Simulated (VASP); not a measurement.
# YF3 (Pnma) in VASP: single point with PBEsol

Aim: the single point of YF3 with PBEsol.

Program: VASP 6.6.1. These are calculated values, not measurements. Logs are shortened: lines on timing, memory, paths and dates and some standing lists are left out, and cuts for length are marked.

## Step 1: The cell of the first run

Symmetry: Pnma, No. 62, orthorhombic system. The conventional cell has a = 6.331 Å, b = 6.839 Å, c = 4.369 Å, α = 90.00°, β = 90.00°, γ = 90.00°. Within 3.0 Å of Y (site symmetry m) lie 9 F at 2.28 to 2.51 Å. Within 3.0 Å of F (site symmetry 1) lie 3 Y at 2.28 to 2.30 Å and 9 F at 2.50 to 2.92 Å. Within 3.0 Å of F (site symmetry m) lie 3 Y at 2.28 to 2.51 Å and 10 F at 2.57 to 2.92 Å.

## Step 2: Single point, PBEsol

Input file INCAR:

```
SYSTEM = YF3
ALGO = Normal
EDIFF = 1E-6
ENCUT = 520
GGA = PS
ISIF = 2
ISMEAR = 0
LASPH = .True.
LCHARG = .False.
LREAL = Auto
LWAVE = .False.
NBANDS = 150
NELM = 60
PREC = Accurate
SIGMA = 0.02
```

Input file KPOINTS:

```
Automatic mesh
0
Gamma
  2 2 2
  0.5 0.5 0.5
```

Input file POSCAR:

```
YF3
1.0
   -6.3309058234      0.0000000000      4.3691680994
    6.3309058234      0.0000000000      4.3691680994
    0.0000000000      6.8393595732     -4.3691680994
Y F
8 24
Direct
    0.5288818592      0.1597825066      0.7500000000
    0.0288818592      0.6597825066      0.7500000000
    0.9097825066      0.7788818592      0.2500000000
    0.4097825066      0.2788818592      0.2500000000
    0.5902174934      0.7211181408      0.7500000000
    0.0902174934      0.2211181408      0.7500000000
    0.9711181408      0.3402174934      0.2500000000
    0.4711181408      0.8402174934      0.2500000000
    0.3248995968      0.4899595919      0.4368585164
    0.8248995968      0.9899595919      0.4368585164
    0.5531010755      0.8880410804      0.5631414836
    0.0531010755      0.3880410804      0.5631414836
    0.7600404081      0.4251004032      0.0631414836
    0.2600404081      0.9251004032      0.0631414836
    0.3619589196      0.1968989245      0.9368585164
    0.8619589196      0.6968989245      0.9368585164
    0.1581773425      0.6812858703      0.2500000000
    0.6581773425      0.1812858703      0.2500000000
    0.9312858703      0.9081773425      0.7500000000
    0.4312858703      0.4081773425      0.7500000000
    0.5687141297      0.5918226575      0.2500000000
    0.0687141297      0.0918226575      0.2500000000
    0.3418226575      0.8187141297      0.7500000000
    0.8418226575      0.3187141297      0.7500000000
    0.1380410804      0.3031010755      0.0631414836
    0.6380410804      0.8031010755      0.0631414836
    0.7399595919      0.0748995968      0.9368585164
    0.2399595919      0.5748995968      0.9368585164
    0.9468989245      0.6119589196      0.4368585164
    0.4468989245      0.1119589196      0.4368585164
    0.1751004032      0.0100404081      0.5631414836
    0.6751004032      0.5100404081      0.5631414836
```

Potentials or basis: VASP PAW PBE potentials, release 64 (Y_sv, F).

Started as:

```console
$ cat potpaw_PBE.64/Y_sv/POTCAR potpaw_PBE.64/F/POTCAR > POTCAR
$ mpirun -np 1 vasp_std > vasp.out
```

OUTCAR:

```text
SYSTEM = YF3
   EDIFF = 1E-6
   ENCUT = 520
   GGA = PS
   ISIF = 2
   ISMEAR = 0
   LASPH = .True.
   LREAL = Auto
   NELM = 60
   PREC = Accurate

 ion  position               nearest neighbor table
   1  0.529  0.160  0.750-  24 2.28  11 2.28  27 2.28  15 2.28  31 2.28  20 2.29  30 2.30  13 2.30
                            23 2.51   6 3.57   5 3.57   8 3.84   7 3.84   5 4.17   6 4.17   4 4.33
   2  0.029  0.660  0.750-  23 2.28  12 2.28  28 2.28  16 2.28  32 2.28  19 2.29  29 2.30  14 2.30
                            24 2.51   6 3.57   5 3.57   7 3.84   8 3.84   6 4.17   5 4.17   3 4.33
   3  0.910  0.779  0.250-  22 2.28  26 2.28  10 2.28  29 2.28  13 2.28  17 2.29  16 2.30  31 2.30
                            21 2.51   8 3.57   7 3.57   5 3.84   6 3.84   7 4.17   8 4.17   2 4.33
   4  0.410  0.279  0.250-  21 2.28  25 2.28   9 2.28  30 2.28  14 2.28  18 2.29  15 2.30  32 2.30
                            22 2.51   8 3.57   7 3.57   6 3.84   5 3.84   8 4.17   7 4.17   1 4.33
   5  0.590  0.721  0.750-  20 2.28  16 2.28  32 2.28  11 2.28  27 2.28  23 2.29   9 2.30  26 2.30
                            19 2.51   2 3.57   1 3.57   3 3.84   4 3.84   1 4.17   2 4.17   8 4.33
   6  0.090  0.221  0.750-  19 2.28  15 2.28  31 2.28  12 2.28  28 2.28  24 2.29  10 2.30  25 2.30
                            20 2.51   2 3.57   1 3.57   4 3.84   3 3.84   2 4.17   1 4.17   7 4.33
   7  0.971  0.340  0.250-  18 2.28  29 2.28  13 2.28  25 2.28   9 2.28  22 2.29  27 2.30  12 2.30
                            17 2.51   4 3.57   3 3.57   2 3.84   1 3.84   3 4.17   4 4.17   6 4.33
   8  0.471  0.840  0.250-  17 2.28  30 2.28  14 2.28  26 2.28  10 2.28  21 2.29  28 2.30  11 2.30
                            18 2.51   4 3.57   3 3.57   1 3.84   2 3.84   4 4.17   3 4.17   5 4.33
   9  0.325  0.490  0.437-   4 2.28   7 2.28   5 2.30
[... 21 lines left out ...]
  31  0.175  0.010  0.563-   6 2.28   1 2.28   3 2.30
  32  0.675  0.510  0.563-   5 2.28   2 2.28   4 2.30

  LATTYP: Found a face centered orthorhombic cell.
 ALAT       =     8.7383361988
 B/A-ratio  =     1.4489957080
 C/A-ratio  =     1.5653688340

  Lattice vectors:

 A1 = (   6.3309058234,   6.8393595732,   0.0000000000)
 A2 = (   0.0000000000,   6.8393595732,   4.3691680994)
 A3 = (   6.3309058234,   0.0000000000,   4.3691680994)

Analysis of symmetry for initial positions (statically):
=====================================================================
 Subroutine PRICEL returns following result:

  LATTYP: Found a simple orthorhombic cell.
 ALAT       =     4.3691680994
 B/A-ratio  =     1.4489957080
 C/A-ratio  =     1.5653688340

  Lattice vectors:

 A1 = (   0.0000000000,   0.0000000000,   4.3691680994)
 A2 = (   6.3309058234,   0.0000000000,   0.0000000000)
 A3 = (   0.0000000000,   6.8393595732,   0.0000000000)

   2 primitive cells build up your supercell.

 Routine SETGRP: Setting up the symmetry group for a
 face centered orthorhombic supercell.

 Subroutine GETGRP returns: Found  8 space group operations
 (whereof  2 operations were pure point group operations)
 out of a pool of  8 trial point group operations.

The static configuration has the point symmetry S_2 .
 The point group associated with its full space group is D_2h.

Analysis of symmetry for dynamics (positions and initial velocities):
=====================================================================
 Subroutine PRICEL returns following result:

  LATTYP: Found a simple orthorhombic cell.
 ALAT       =     4.3691680994
 B/A-ratio  =     1.4489957080
 C/A-ratio  =     1.5653688340

  Lattice vectors:

 A1 = (   0.0000000000,   0.0000000000,   4.3691680994)
 A2 = (   6.3309058234,   0.0000000000,   0.0000000000)
 A3 = (   0.0000000000,   6.8393595732,   0.0000000000)

   2 primitive cells build up your supercell.

 Routine SETGRP: Setting up the symmetry group for a
 face centered orthorhombic supercell.

 Subroutine GETGRP returns: Found  8 space group operations
 (whereof  2 operations were pure point group operations)
 out of a pool of  8 trial point group operations.

The dynamic configuration has the point symmetry S_2 .
 The point group associated with its full space group is D_2h.

 Subroutine INISYM returns: Found  8 space group operations
 (whereof  2 operations are pure point group operations),
 and found     2 'primitive' translations

----------------------------------------------------------------------------------------

                                     Primitive cell
[... 36 lines left out ...]
                 6          11
[... 8 lines left out ...]
                15          30
                16          32

----------------------------------------------------------------------------------------

 KPOINTS: Automatic mesh

Automatic generation of k-mesh.
 Grid dimensions read from file:
 generate k-points for:    2    2    2

 Generating k-lattice:

  Cartesian coordinates                     Fractional coordinates (reciprocal lattice)
    -0.039488820  0.036553130  0.057219131     0.500000000  0.000000000  0.000000000
     0.039488820  0.036553130  0.057219131     0.000000000  0.500000000  0.000000000
     0.000000000  0.073106260  0.000000000     0.000000000  0.000000000  0.500000000

  Length of vectors
     0.078546337  0.078546337  0.073106260

  Shift w.r.t. Gamma in fractional coordinates (k-lattice)
     0.500000000  0.500000000  0.500000000

 Subroutine IBZKPT returns following result:
 ===========================================

 Found      3 irreducible k-points:

 Following reciprocal coordinates:
            Coordinates               Weight
  0.250000  0.250000  0.250000      2.000000
 -0.250000  0.250000  0.250000      4.000000
 -0.250000 -0.250000  0.250000      2.000000
   k-points           NKPTS =      3   k-points in BZ     NKDIM =      3   number of bands    NBANDS=    150
   number of dos      NEDOS =    301   number of ions     NIONS =     32
   total plane-waves  NPLWV = 216000
   dimension x,y,z NGX =    60 NGY =   60 NGZ =   60
   dimension x,y,z NGXF=   120 NGYF=  120 NGZF=  120
   ions per type =               8  24
   NGX,Y,Z   is equivalent  to a cutoff of  12.97, 12.97, 12.29 a.u.
   NGXF,Y,Z  is equivalent  to a cutoff of  25.93, 25.93, 24.58 a.u.
 SYSTEM =  YF3
   PREC   = accura    normal or accurate (medium, high low for compatibility)
   ISTART =      0    job   : 0-new  1-cont  2-samecut
   ICHARG =      2    charge: 1-file 2-atom 10-const
   ISPIN  =      1    spin polarized calculation?
   LNONCOLLINEAR =      F non collinear calculations
   LSORBIT =      F    spin-orbit coupling
   LASPH  =      T    aspherical Exc in radial PAW
   ENCUT  =  520.0 eV  38.22 Ry    6.18 a.u.  14.30 14.30 15.09*2*pi/ulx,y,z
   NELM   =     60;   NELMIN=  2; NELMDL= -5     # of ELM steps
   EDIFF  = 0.1E-05   stopping-criterion for ELM
   LREAL  =      T    real-space projection
   EDIFFG = 0.1E-04   stopping-criterion for IOM
   NSW    =      0    number of steps for IOM
   IBRION =     -1    ionic relax: 0-MD 1-quasi-New 2-CG
   NFREE  =      0    steps in history (QN), initial steepest desc. (CG)
   ISIF   =      2    stress and relaxation
   ISYM   =      2    0-nonsym 1-usesym 2-fastsym
   POTIM  = 0.5000    time-step for ionic-motion
   TEBEG  =    0.0;   TEEND  =   0.0 temperature during run
   PSTRESS=    0.0 pullay stress
   NELECT =     256.0000    total number of electrons
   NUPDOWN=      -1.0000    fix difference up-down
   EMIN   =  10.00;   EMAX   =-10.00  energy-range for DOS
   EFERMI =   0.00;   METHOD = LEGACY
   ISMEAR =     0;   SIGMA  =   0.02  broadening in eV -4-tet -1-fermi 0-gaus
   EFERMI_NEDOS =   21; number of points for ismear=-14 and -15
   IALGO  =     38    algorithm
   IMIX   =      4    mixing-type and parameters
     AMIX     =   0.40;   BMIX     =  1.00
     AMIX_MAG =   1.60;   BMIX_MAG =  1.00
  volume/ion in A,a.u.               =      11.82        79.79
  Fermi-wavevector in a.u.,A,eV,Ry     =   1.437203  2.715920 28.103551  2.065553
  Thomas-Fermi vector in A             =   2.556307
   LORBIT       =      0    0 simple, 1 ext, 2 COOP (PROOUT), +10 PAW based schemes
   GGA     = PS    functional components
   LHFCALC =     F    Hartree Fock is set to
   AEXX    =    0.0000 exact exchange contribution
   IVDW    =     0    specifies the selected vdW correction
   LEPSILON=     F    determine dielectric tensor
   LRPA    =     F    only Hartree local field effects (RPA)
 non-spin polarized calculation
 Gauss-broadening in eV      SIGMA  =   0.02
  energy-cutoff  :      520.00
  volume of cell :      378.36
 maximum number of plane-waves:     10206
 NGX is ok and might be reduce to    60
   NGX = 29   NGY = 29   NGZ = 31

 number of electron     256.0000013 magnetization

 Free energy of the ion-electron system (eV)
  ---------------------------------------------------
  ext. energy  EPLUGINS =         0.00000000
  ---------------------------------------------------
  free energy    TOTEN  =      -234.69138314 eV

  energy without entropy =     -234.69138314  energy(sigma->0) =     -234.69138314

 E-fermi :  -0.3013     XC(G=0): -10.9227

 val. band max:       -0.4182912794   @ k =   0.2500   0.2500   0.2500
 cond. band min:       7.5834011811   @ k =  -0.2500   0.2500   0.2500
 fundamental gap:      8.0016924605
 Fermi energy:        -0.3013033665

 k-point     1 :       0.2500    0.2500    0.2500
  band No.  band energies     occupation
      1     -38.9476      2.00000
      2     -38.9476      2.00000
      3     -38.9384      2.00000
      4     -38.9384      2.00000
      5     -38.9171      2.00000
      6     -38.9171      2.00000
[... 418 lines left out ...]
    139       8.2532      0.00000
    140       8.2532      0.00000
 [bands above 140 left out]

------------------------ aborting loop because EDIFF is reached ----------------------------------------

  FORCE on cell =-STRESS in cart. coord.  units (eV):
  Direction    XX          YY          ZZ          XY          YZ          ZX
  --------------------------------------------------------------------------------------
  -------------------------------------------------------------------------------------
  Total       -0.4232725     -0.6565751     -0.6876553      0.0000000      0.0000000      0.0000000
  in kB       -1.7923406     -2.7802572     -2.9118659      0.0000000      0.0000000      0.0000000
  external PRESSURE =      -2.4948212 kB  Pullay stress =       0.0000000 kB

 VOLUME and BASIS-vectors are now :
 -----------------------------------------------------------------------------
  energy-cutoff  :      520.00
  volume of cell :      378.36
      direct lattice vectors                 reciprocal lattice vectors
    -6.330905823  0.000000000  4.369168099    -0.078977640  0.073106260  0.114438261
     6.330905823  0.000000000  4.369168099     0.078977640  0.073106260  0.114438261
     0.000000000  6.839359573 -4.369168099     0.000000000  0.146212520  0.000000000

 POSITION                                       TOTAL-FORCE (eV/Angst)
 -----------------------------------------------------------------------------------
     -2.33673      5.12952     -0.26799         0.006833      0.000000      0.002266
      3.99417      5.12952     -0.26799         0.006833      0.000000      0.002266
     -0.82872      1.70984      6.28577        -0.006833      0.000000      0.002266
     -0.82872      1.70984      1.91660        -0.006833      0.000000      0.002266
      0.82872      5.12952      2.45257         0.006833      0.000000     -0.002266
      0.82872      5.12952     -1.91660         0.006833      0.000000     -0.002266
[... 24 lines left out ...]
     -1.04498      3.85153     -1.65155        -0.003098     -0.004782     -0.003954
     -1.04498      3.85153      2.71762        -0.003098     -0.004782     -0.003954
 -----------------------------------------------------------------------------------
    total drift:                               -0.000000     -0.000000      0.000000

  FREE ENERGIE OF THE ION-ELECTRON SYSTEM (eV)
  ---------------------------------------------------
  free  energy   TOTEN  =      -234.6913831374 eV

  energy  without entropy=     -234.6913831374  energy(sigma->0) =     -234.69138314
```

It took 12 min on 1 thread of AMD EPYC 7R13 (Zen 3), shared host; peak memory 0.52 GiB.

What came out:

| Item | Value |
| --- | --- |
| Free energy | -234.6914 eV |
| Pressure | -0.2 GPa |
| Largest force | 0.007 eV/Å |
| Band gap on the k mesh | 8.00 eV |

Forces on the atoms (eV/Å):
```
Y    0.007  0.000  0.002
Y    0.007  0.000  0.002
Y   -0.007  0.000  0.002
Y   -0.007  0.000  0.002
Y    0.007  0.000 -0.002
Y    0.007  0.000 -0.002
Y   -0.007  0.000 -0.002
Y   -0.007  0.000 -0.002
F    0.003  0.005  0.004
F    0.003  0.005  0.004
F   -0.003 -0.005  0.004
F   -0.003 -0.005  0.004
F    0.003 -0.005 -0.004
F    0.003 -0.005 -0.004
F   -0.003  0.005 -0.004
F   -0.003  0.005 -0.004
F   -0.002  0.000 -0.001
F   -0.002  0.000 -0.001
F    0.002  0.000 -0.001
F    0.002  0.000 -0.001
F   -0.002  0.000  0.001
F   -0.002  0.000  0.001
F    0.002  0.000  0.001
F    0.002  0.000  0.001
F    0.003 -0.005  0.004
F    0.003 -0.005  0.004
F   -0.003  0.005  0.004
F   -0.003  0.005  0.004
F    0.003  0.005 -0.004
F    0.003  0.005 -0.004
F   -0.003 -0.005 -0.004
F   -0.003 -0.005 -0.004
```

Caveat: the PAW data sets were made with another functional, which shifts forces and pressure a little. A k mesh can miss the band edges.
